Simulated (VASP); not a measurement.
# Lattice of SbAs across functionals and dispersion corrections, part 2 of 4

How much does the cell of SbAs depend on the functional? LASPH is on for some levels and off for others; the table marks which. The start is a computed cell from the Materials Project.

VASP 6.6.1, plane waves and PAW; the level of theory is named at each step.

Still holding for the runs below: The k-mesh is coarse for a metal.

So far. Step 2 (Relaxation with LDA, k-mesh 8×8×8): It ends with a largest force of 0.005 eV/Å and a pressure of -0.05 GPa. The conventional cell has a = 4.046 and c = 10.439 Å.

## Step 3: Relaxation with PBEsol, k-mesh 8×8×8

This step: PBEsol; plane waves and PAW (Sb, As) (VASP 6.6.1).

PBEsol restores the gradient expansion of exchange and is tuned for the cells of solids.

The input, INCAR:

```
SYSTEM = SbAs
PREC = Accurate
ENCUT = 520
EDIFF = 1E-06
NELM = 100
ISMEAR = -1
SIGMA = 0.05
LREAL = .FALSE.
ALGO = Normal
GGA = PS
NBANDS = 11
LORBIT = 11
LWAVE = .FALSE.
LCHARG = .FALSE.
KPAR = 2
IBRION = 2
NSW = 60
ISIF = 3
EDIFFG = -0.01
```

The input, POSCAR:

```
SbAs
1.0
    2.0327141219      1.1735880455      3.7165943000
   -2.0327141219      1.1735880455      3.7165943000
    0.0000000000     -2.3471760909      3.7165943000
Sb As
1 1
Direct
    0.2290984100      0.2290984100      0.2290984100
    0.7708995900      0.7708995900      0.7708995900
```

The input, KPOINTS:

```
Automatic mesh
0
Gamma
8 8 8
0 0 0
```

PAW data sets: Sb and As (PBE family, release 64).

Started as:

```bash
mpirun -np 2 vasp_std
```

The program printed:

```text
[banner, memory and clock lines left out]
running    2 mpi-ranks, on    1 nodes
 distrk:  each k-point on    1 cores,    2 groups
 distr:  one band on    1 cores,    1 groups

 POSCAR found type information on POSCAR SbAs
 POSCAR found :  2 types and       2 ions
 [... a notice as in an earlier step ...]

 LDA part: xc-table for (Slater+PW92), standard interpolation
 POSCAR, INCAR and KPOINTS ok, starting setup
 FFT: planning ... GRIDC
 FFT: planning ... GRID_SOFT
 FFT: planning ... GRID
 WAVECAR not read
 entering main loop
       N       E                     dE             d eps       ncg     rms          rms(c)
DAV:   1     0.338746651390E+02    0.33875E+02   -0.38661E+03  1430   0.737E+02
DAV:   2    -0.770882049777E+01   -0.41583E+02   -0.40184E+02  1985   0.111E+02
DAV:   3    -0.973108025448E+01   -0.20223E+01   -0.20149E+01  1726   0.288E+01
DAV:   4    -0.974698457693E+01   -0.15904E-01   -0.15903E-01  1645   0.304E+00
DAV:   5    -0.974712878886E+01   -0.14421E-03   -0.14421E-03  1681   0.312E-01    0.303E+00
DAV:   6    -0.968023390856E+01    0.66895E-01   -0.23036E-01  1517   0.164E+00    0.185E+00
DAV:   7    -0.967354285181E+01    0.66911E-02   -0.28822E-02  1688   0.866E-01    0.648E-01
DAV:   8    -0.967193259929E+01    0.16103E-02   -0.36385E-03  1523   0.295E-01    0.791E-02
DAV:   9    -0.967191702133E+01    0.15578E-04   -0.55444E-04  1586   0.128E-01    0.431E-02
DAV:  10    -0.967191926001E+01   -0.22387E-05   -0.28646E-05  1690   0.341E-02    0.201E-02
DAV:  11    -0.967191959294E+01   -0.33294E-06   -0.14759E-05  1589   0.160E-02    0.398E-03
DAV:  12    -0.967191937038E+01    0.22256E-06   -0.10952E-06   844   0.646E-03
   1 F= -.96719194E+01 E0= -.96710581E+01  d E =-.967192E+01
 curvature:   0.00 expect dE= 0.000E+00 dE for cont linesearch  0.000E+00
 trial: gam= 0.00000 g(F)=  0.240E-02 g(S)=  0.196E-01 ort = 0.000E+00 (trialstep = 0.100E+01)
 search vector abs. value=  0.220E-01
 bond charge predicted
       N       E                     dE             d eps       ncg     rms          rms(c)
DAV:   1    -0.970654324665E+01   -0.34624E-01   -0.71347E-01  1475   0.404E+00    0.662E-01
DAV:   2    -0.969066642786E+01    0.15877E-01   -0.23282E-02  1529   0.903E-01    0.375E-01
DAV:   3    -0.968389387390E+01    0.67726E-02   -0.14348E-02  1457   0.568E-01    0.906E-02
DAV:   4    -0.968377007228E+01    0.12380E-03   -0.41632E-04  1685   0.120E-01    0.668E-02
DAV:   5    -0.968374668475E+01    0.23388E-04   -0.41166E-05  1598   0.361E-02    0.262E-02
DAV:   6    -0.968374574756E+01    0.93719E-06   -0.32960E-06  1559   0.115E-02
   2 F= -.96837457E+01 E0= -.96826625E+01  d E =-.118264E-01
[... from here on, the cycles between the ionic steps are left out ...]
   3 F= -.96837795E+01 E0= -.96826806E+01  d E =-.118601E-01
   4 F= -.96943533E+01 E0= -.96931065E+01  d E =-.105739E-01
   5 F= -.97003506E+01 E0= -.96987367E+01  d E =-.165712E-01
   6 F= -.97013417E+01 E0= -.96998438E+01  d E =-.175622E-01
   7 F= -.97024037E+01 E0= -.97012365E+01  d E =-.106203E-02
   8 F= -.97024593E+01 E0= -.97012428E+01  d E =-.111761E-02
   9 F= -.97030326E+01 E0= -.97020094E+01  d E =-.573376E-03
  10 F= -.97030445E+01 E0= -.97020446E+01  d E =-.585274E-03
 curvature:  -0.90 expect dE=-0.187E-04 dE for cont linesearch -0.791E-08
 trial: gam=-0.03033 g(F)=  0.661E-05 g(S)=  0.142E-04 ort = 0.331E-05 (trialstep = 0.114E+01)
 search vector abs. value=  0.218E-04
 bond charge predicted
       N       E                     dE             d eps       ncg     rms          rms(c)
DAV:   1    -0.970307575989E+01   -0.31266E-04   -0.80234E-04  1502   0.140E-01    0.168E-02
DAV:   2    -0.970306557628E+01    0.10184E-04   -0.26628E-05  1556   0.323E-02    0.108E-02
DAV:   3    -0.970306051960E+01    0.50567E-05   -0.10522E-05  1451   0.157E-02    0.216E-03
DAV:   4    -0.970306046806E+01    0.51538E-07   -0.28543E-07   751   0.327E-03
  11 F= -.97030605E+01 E0= -.97020496E+01  d E =-.159256E-04
 trial-energy change:   -0.000016  1 .order   -0.000016   -0.000024   -0.000008
 step:   1.6842(harm=  1.6842)  dis= 0.00084  next Energy=    -9.703062 (dE=-0.175E-04)
 reached required accuracy - stopping structural energy minimisation
```

It took 2.1 min on 2 MPI ranks of AMD EPYC 7R43, shared host; peak memory 0.43 GiB.

Parts of OUTCAR (step 3):

```text
The static configuration has the point symmetry C_3v.

 Found     65 irreducible k-points:

   NELECT =      10.0000    total number of electrons

 E-fermi :   6.7561

 k-point     1 :       0.0000    0.0000    0.0000
  band No.  band energies     occupation
      1      -7.2235      2.00000
      2       1.5107      2.00000
      3       4.5319      2.00000
      4       4.7197      2.00000
      5       4.7197      2.00000
      6       9.0848      0.00000
      7       9.8051      0.00000
      8       9.8051      0.00000
      9      12.2840      0.00000
     10      12.2840      0.00000
    ...

 k-point     2 :       0.1250    0.0000    0.0000
  band No.  band energies     occupation
      1      -7.0371      2.00000
      2       0.7303      2.00000
      3       4.5531      2.00000
      4       4.6774      2.00000
      5       5.0390      2.00000
      6       8.9174      0.00000
      7       9.3034      0.00000
      8       9.3390      0.00000
      9      11.7192      0.00000
     10      12.2757      0.00000
    ...

  Total        0.0084481      0.0084481     -0.0082465     -0.0000000     -0.0000000      0.0000000
  in kB        0.2699883      0.2699883     -0.2635470     -0.0000000     -0.0000000      0.0000000
  external PRESSURE =       0.0921432 kB  Pullay stress =       0.0000000 kB

  energy-cutoff  :      520.00
  volume of cell :       50.13
      direct lattice vectors                 reciprocal lattice vectors
     2.031137078  1.172677539  3.507948895     0.246167531  0.142124890  0.095022289
    -2.031137078  1.172677539  3.507948895    -0.246167531  0.142124890  0.095022289
     0.000000000 -2.345355077  3.507948895     0.000000000 -0.284249781  0.095022289

 POSITION                                       TOTAL-FORCE (eV/Angst)
 -----------------------------------------------------------------------------------
      0.00000      0.00000      2.45927         0.000000      0.000000      0.007744
      0.00000      0.00000      8.06456        -0.000000     -0.000000     -0.007744
 -----------------------------------------------------------------------------------
    total drift:                               -0.000000      0.000000      0.000166

  FREE ENERGIE OF THE ION-ELECTRON SYSTEM (eV)
  ---------------------------------------------------
  free  energy   TOTEN  =        -9.7030604681 eV

  energy  without entropy=       -9.7010387109  energy(sigma->0) =       -9.70204959

 total charge
# of ion       s       p       d       tot
------------------------------------------
    1        1.228   1.098   0.046   2.372
    2        1.295   1.379   0.038   2.712
--------------------------------------------------
tot          2.523   2.476   0.084   5.084

[... 8 parts as in an earlier step ...]

[... 5 further parts left out ...]
```

CONTCAR:

```
SbAs
   1.00000000000000
     2.0311370777125561    1.1726775386119197    3.5079488949287536
    -2.0311370777125561    1.1726775386119197    3.5079488949287536
     0.0000000000000000   -2.3453550771296241    3.5079488949305322
  Sb              As
     1     1
Direct
     0.2336854133213497    0.2336854133213497    0.2336854133213491
     0.7663125866786483    0.7663125866786483    0.7663125866786488
```

The PAW data sets were made with PBE, which is usual practice but a small mismatch for other functionals.

Step by step:

```
step  energy less that of the first step (eV)  largest force (eV/Å)  pressure (GPa)  volume (Å³)
   1                                   0.0000                0.1578           -1.51        53.20
   2                                  -0.0118                0.3052            0.47        51.29
   3                                  -0.0119                0.3138            0.59        51.18
   4                                  -0.0224                0.1756            0.46        50.67
   5                                  -0.0284                0.0886            0.49        49.44
   6                                  -0.0294                0.0253            0.44        49.77
   7                                  -0.0305                0.0577           -0.36        50.36
   8                                  -0.0305                0.0524           -0.22        50.25
   9                                  -0.0311                0.0001           -0.06        50.19
  10                                  -0.0311                0.0083           -0.04        50.18
  11                                  -0.0311                0.0077            0.01        50.13
```

```
conventional cell, symmetrised  before   after  change
                         a (Å)   4.065   4.062  -0.1 %
                         b (Å)   4.065   4.062  -0.1 %
                         c (Å)  11.150  10.524  -5.6 %
              volume (Å³/atom)   26.60   25.07  -5.8 %
```

The atoms that moved most (Å, as changes of fractional coordinates times the final cell):

```
atom     dx     dy      dz  length
 Sb1  0.000  0.000   0.048   0.048
 As2  0.000  0.000  -0.048   0.048
```

Final coordinates:

```xyz
2
Lattice="2.0311 1.1727 3.5079 -2.0311 1.1727 3.5079 0.0000 -2.3454 3.5079" Properties=species:S:1:pos:R:3 pbc="T T T"
Sb    0.0000    0.0000    2.4593
As    0.0000    0.0000    8.0646
```

This step gave:

| Quantity | Value |
| --- | --- |
| free energy (TOTEN) | -9.703 eV |
| energy at zero smearing | -9.702 eV |
| Fermi energy | 6.756 eV |
| pressure | 0.009214 GPa |
| SCF cycles over all ionic steps | 63 |

It ends at 25.07 Å³/atom, -5.8 % from the start, with 0.01 GPa left. The conventional cell has a = 4.062 and c = 10.524 Å.

## Step 4: Relaxation with r2SCAN, k-mesh 8×8×8

This step: r2SCAN; plane waves and PAW (Sb, As) (VASP 6.6.1).

r2SCAN adds the kinetic-energy density, costs more than a GGA and is run with LASPH.

INCAR: that of step 3 with these lines changed.

```diff
@@ -9,3 +9,4 @@
 ALGO = Normal
-GGA = PS
+METAGGA = R2SCAN
+LASPH = .TRUE.
 NBANDS = 11
```

POSCAR is that of step 3.

KPOINTS is that of step 3.

Started as:

```bash
mpirun -np 2 vasp_std
```

The program printed:

```text
[banner, memory and clock lines left out]
running    2 mpi-ranks, on    1 nodes
[...]
[... a notice as in an earlier step ...]

 LDA part: xc-table for (None), standard interpolation
 POSCAR, INCAR and KPOINTS ok, starting setup
[...]
entering main loop
       N       E                     dE             d eps       ncg     rms          rms(c)
DAV:   1     0.349797303290E+01    0.34980E+01   -0.40226E+03  1430   0.766E+02
DAV:   2    -0.398300051471E+02   -0.43328E+02   -0.41884E+02  1990   0.116E+02
DAV:   3    -0.419349616800E+02   -0.21050E+01   -0.20970E+01  1718   0.300E+01
DAV:   4    -0.419509358683E+02   -0.15974E-01   -0.15973E-01  1631   0.314E+00
[...]
DAV:  10    -0.404221309529E+02   -0.83101E-05   -0.54612E-05  1547   0.532E-02    0.132E-02
DAV:  11    -0.404221333204E+02   -0.23675E-05   -0.45958E-06  1643   0.139E-02    0.496E-03
DAV:  12    -0.404221337028E+02   -0.38245E-06   -0.64584E-07   904   0.558E-03
   1 F= -.40422134E+02 E0= -.40421460E+02  d E =-.404221E+02
[...]
N       E                     dE             d eps       ncg     rms          rms(c)
DAV:   1    -0.404221769819E+02   -0.43662E-04   -0.22030E-03  1472   0.248E-01    0.409E-02
DAV:   2    -0.404221607870E+02    0.16195E-04   -0.86576E-05  1583   0.605E-02    0.242E-02
DAV:   3    -0.404221501083E+02    0.10679E-04   -0.28933E-05  1457   0.299E-02    0.634E-03
DAV:   4    -0.404221508631E+02   -0.75475E-06   -0.12127E-06  1105   0.777E-03
   2 F= -.40422151E+02 E0= -.40421470E+02  d E =-.171603E-04
 trial-energy change:   -0.000017  1 .order   -0.000014   -0.000100    0.000071
 step:   0.5845(harm=  0.5845)  dis= 0.00043  next Energy=   -40.422163 (dE=-0.292E-04)
[...]
N       E                     dE             d eps       ncg     rms          rms(c)
DAV:   1    -0.404221731179E+02   -0.23010E-04   -0.39039E-04  1472   0.105E-01    0.182E-02
DAV:   2    -0.404221696809E+02    0.34371E-05   -0.15266E-05  1571   0.255E-02    0.109E-02
DAV:   3    -0.404221665252E+02    0.31557E-05   -0.50435E-06  1445   0.125E-02    0.246E-03
DAV:   4    -0.404221660590E+02    0.46626E-06   -0.19783E-07   730   0.314E-03
   3 F= -.40422166E+02 E0= -.40421488E+02  d E =-.323561E-04
[...]
reached required accuracy - stopping structural energy minimisation
```

Run time: 3.2 min. Hardware: 2 MPI ranks; peak memory 0.42 GiB.

Parts of OUTCAR (step 4):

```text
  Total        0.0060588      0.0060588     -0.0044358      0.0000000     -0.0000000      0.0000000
  in kB        0.1827277      0.1827277     -0.1337790      0.0000000     -0.0000000      0.0000000
  external PRESSURE =       0.0772255 kB  Pullay stress =       0.0000000 kB

 POSITION                                       TOTAL-FORCE (eV/Angst)
 -----------------------------------------------------------------------------------
      0.00000      0.00000      2.55264         0.000000     -0.000000     -0.000402
      0.00000      0.00000      8.59131         0.000000      0.000000      0.000402
 -----------------------------------------------------------------------------------
    total drift:                                0.000000     -0.000000      0.000366

  FREE ENERGIE OF THE ION-ELECTRON SYSTEM (eV)
  ---------------------------------------------------
  free  energy   TOTEN  =       -40.4221660590 eV

  energy  without entropy=      -40.4208098721  energy(sigma->0) =      -40.42148797

[... 2 parts as in an earlier step ...]

[... 2 further parts left out ...]
[key lines of the parts left out:]
E-fermi :   6.3084
```

Little changed from the start: no atom moved by 0.005 Å and no cell edge by 0.1 %.

It ends at 26.56 Å³/atom, -0.1 % from the start, with 0.01 GPa left. The conventional cell has a = 4.064 and c = 11.144 Å.

## Step 5: Relaxation with r2SCAN + rVV10, k-mesh 8×8×8

This step: r2SCAN with rVV10; plane waves and PAW (Sb, As) (VASP 6.6.1).

LUSE_VDW switches on a nonlocal correlation term for dispersion.

INCAR: that of step 4 with these lines changed.

```diff
@@ -10,2 +10,6 @@
 METAGGA = R2SCAN
+LUSE_VDW = .TRUE.
+IVDW_NL = 2
+BPARAM = 11.95
+CPARAM = 0.0093
 LASPH = .TRUE.
```

POSCAR is that of step 4.

KPOINTS is that of step 4.

Started as:

```bash
mpirun -np 2 vasp_std
```

The program printed:

```text
[banner, memory and clock lines left out]
running    2 mpi-ranks, on    1 nodes
[...]
|                                                                             |
|               ----> ADVICE to this user running VASP <----                  |
|                                                                             |
|     You have switched on vdW-DFT.                                           |
|     This routine was written and supplied by Jiri Klimes. We recommend      |
|     that you carefully read and cite the following publications:            |
|       J. Klimes, D.R. Bowler, A. Michelides                                 |
|          J. Phys.: Cond Matt. 22 022201 (2010)                              |
|       J. Klimes, D.R. Bowler, A. Michelides                                 |
|          Phys. Rev. B. 83, 195131 (2011)                                    |
|     and references therein.                                                 |
|                                                                             |

[...]
Total rVV10 correction in eV:      0.2502511    16.2208035
Total rVV10 correction in eV:      0.2502511    16.2208035
DAV:  11    -0.401712753865E+02   -0.22813E-05   -0.47782E-06  1634   0.141E-02    0.501E-03
Total rVV10 correction in eV:      0.2502628    16.2208035
Total rVV10 correction in eV:      0.2502628    16.2208035
DAV:  12    -0.401712756895E+02   -0.30296E-06   -0.59893E-07   883   0.544E-03
Total rVV10 correction in eV:      0.2502615    16.2208035
Total rVV10 correction in eV:      0.2502615    16.2208035
Total rVV10 correction in eV:      0.2502612    16.2208035
Total rVV10 correction in eV:      0.2502612    16.2208035
   1 F= -.40171276E+02 E0= -.40170572E+02  d E =-.401713E+02
[... from here on, the cycles between the ionic steps are left out ...]
   2 F= -.40172630E+02 E0= -.40171841E+02  d E =-.135384E-02
   3 F= -.40172916E+02 E0= -.40172154E+02  d E =-.164010E-02
   4 F= -.40173769E+02 E0= -.40172977E+02  d E =-.853510E-03
   5 F= -.40174634E+02 E0= -.40173745E+02  d E =-.171782E-02
   6 F= -.40174989E+02 E0= -.40174104E+02  d E =-.355121E-03
   7 F= -.40175040E+02 E0= -.40174145E+02  d E =-.406479E-03
   8 F= -.40175007E+02 E0= -.40174081E+02  d E =0.331646E-04
   9 F= -.40175077E+02 E0= -.40174169E+02  d E =-.373146E-04
[...]
reached required accuracy - stopping structural energy minimisation
```

Wall time 16 min (2 MPI ranks); peak memory 0.75 GiB.

From OUTCAR (step 5):

```text
  Total        0.0039764      0.0039764      0.0019286      0.0000000      0.0000000      0.0000000
  in kB        0.1226931      0.1226931      0.0595069      0.0000000      0.0000000      0.0000000
  external PRESSURE =       0.1016311 kB  Pullay stress =       0.0000000 kB

 POSITION                                       TOTAL-FORCE (eV/Angst)
 -----------------------------------------------------------------------------------
      0.00000      0.00000      2.51499         0.000000      0.000000      0.004555
      0.00000      0.00000      8.39459        -0.000000     -0.000000     -0.004555
 -----------------------------------------------------------------------------------
    total drift:                               -0.000000     -0.000000      0.000280

  FREE ENERGIE OF THE ION-ELECTRON SYSTEM (eV)
  ---------------------------------------------------
  free  energy   TOTEN  =       -40.1750774021 eV

  energy  without entropy=      -40.1732613186  energy(sigma->0) =      -40.17416936

[... 2 parts as in an earlier step ...]

[... 2 further parts left out ...]
[key lines of the parts left out:]
E-fermi :   6.5450
```

The steps of the relaxation:

```
step  energy less that of the first step (eV)  largest force (eV/Å)  pressure (GPa)  volume (Å³)
   1                                   0.0000                0.0187           -0.75        53.20
   2                                  -0.0014                0.1246            0.39        52.24
   3                                  -0.0016                0.0931            0.05        52.52
   4                                  -0.0025                0.0576            0.04        52.36
   5                                  -0.0034                0.0222            0.05        51.98
   6                                  -0.0037                0.0156           -0.05        52.00
   7                                  -0.0038                0.0119           -0.11        52.01
   8                                  -0.0037                0.0263            0.16        51.81
   9                                  -0.0038                0.0046            0.01        51.93
```

```
conventional cell, symmetrised  before   after  change
                         a (Å)   4.065   4.061  -0.1 %
                         b (Å)   4.065   4.061  -0.1 %
                         c (Å)  11.150  10.910  -2.2 %
              volume (Å³/atom)   26.60   25.96  -2.4 %
```

The atoms that moved most (Å, as changes of fractional coordinates times the final cell):

```
atom     dx     dy      dz  length
 Sb1  0.000  0.000   0.016   0.016
 As2  0.000  0.000  -0.016   0.016
```

Final coordinates:

```cif
data_structure
_symmetry_space_group_name_H-M 'P 1'
_symmetry_Int_Tables_number 1
_cell_length_a 4.3267
_cell_length_b 4.3267
_cell_length_c 4.3267
_cell_angle_alpha 55.970
_cell_angle_beta 55.970
_cell_angle_gamma 55.970
_cell_volume 51.93
loop_
_atom_site_label
_atom_site_type_symbol
_atom_site_fract_x
_atom_site_fract_y
_atom_site_fract_z
_atom_site_occupancy
Sb1 Sb 0.23053 0.23053 0.23053 1
As2 As 0.76947 0.76947 0.76947 1
```

It ends at 25.96 Å³/atom, -2.4 % from the start, with 0.01 GPa left. The conventional cell has a = 4.061 and c = 10.910 Å. Against plain r2SCAN, the dispersion term moves a by -0.1 % and c by -2.1 %.

[end of part 2 of 4]

[Lines on the potential files, build, host, timing and source positions are cut from VASP's logs without a mark.]

[Logs are printed without paths, hosts, clocks, repeated set-up lines and the standing remarks that a program may print on its own settings, such as how far it seeks lower states.]

[Hosts, paths, dates, database ids (printed as entryN), source tags and the programs' standing remarks are cut or masked in the printed files.]

[A measured line is paired with the nearest computed mode of its activity, which favours agreement.]

[In band tables of VASP the shares of atoms and orbitals are scaled to a sum of 1 inside the atoms' spheres.]
